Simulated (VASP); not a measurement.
# YNi2B2C: single point with PBEsol

The system is YNi2B2C.

```xyz
6
Lattice="-1.7845 1.7845 5.2699 1.7845 -1.7845 5.2699 1.7845 1.7845 -5.2699" Properties=species:S:1:pos:R:3 pbc="T T T"
Y     0.0000    0.0000    5.2699
Ni    0.0000    1.7845    2.6350
Ni    1.7845    0.0000    2.6350
B     0.0000    0.0000    1.5091
B     0.0000    0.0000    9.0307
C     0.0000    0.0000    0.0000
```

```json
{
 "Program": "VASP 6.6.1",
 "Task": "single point",
 "Functional": "PBEsol",
 "Potentials or basis": "VASP PAW PBE potentials, release 64 (Y_sv, Ni, B, C)",
 "Cutoff": "600 eV",
 "k mesh": "14 × 14 × 14",
 "Occupations": "gaussian, width 0.1 eV",
 "Spin": "no spin polarisation"
}
```

```json
{
  "Pressure": "-10.1 GPa",
  "Largest force": "0.023 eV/Å",
  "Band gap on the k mesh": "zero (an odd number of electrons rules out a gap without spin polarisation)"
}
```

Forces on the atoms (eV/Å):
```
Y    0.000  0.000  0.000
Ni   0.000  0.000  0.000
Ni   0.000  0.000  0.000
B    0.000  0.000  0.023
B    0.000  0.000 -0.023
C    0.000  0.000  0.000
```

Stress tensor (GPa, compression positive):
```
-10.07   0.00   0.00
  0.00 -10.07   0.00
  0.00   0.00 -10.20
```

Levels at points of the mesh, in eV from the Fermi level:
| k point | band 18 | band 19 | band 20 | band 21 | band 22 | band 23 |
| --- | --- | --- | --- | --- | --- | --- |
| (0.00, 0.00, 0.00) | -1.13 | -0.69 | -0.69 | -0.53 | -0.44 | 0.28 |
| (0.50, 0.00, 0.00) | -2.00 | -1.97 | -1.64 | 0.77 | 1.43 | 2.62 |
| (0.50, 0.50, 0.00) | -1.59 | -1.43 | -1.43 | -0.97 | -0.03 | 1.64 |
| (0.50, 0.50, 0.50) | -1.29 | -1.13 | -0.53 | 0.34 | 2.31 | 2.31 |

Wall time 29 min on 1 thread of Oxide Virtual Turin-like Processor, with other jobs on the host, peak memory 0.82 GiB.

Caveat: the cell stands under tension; the PAW data sets were made with another functional, which shifts forces and pressure a little; an odd number of electrons without spin polarisation forces a metal; a magnetic or distorted state may lie lower. Spin polarisation is off, so any magnetic state and its effect on volume and gap are missing.
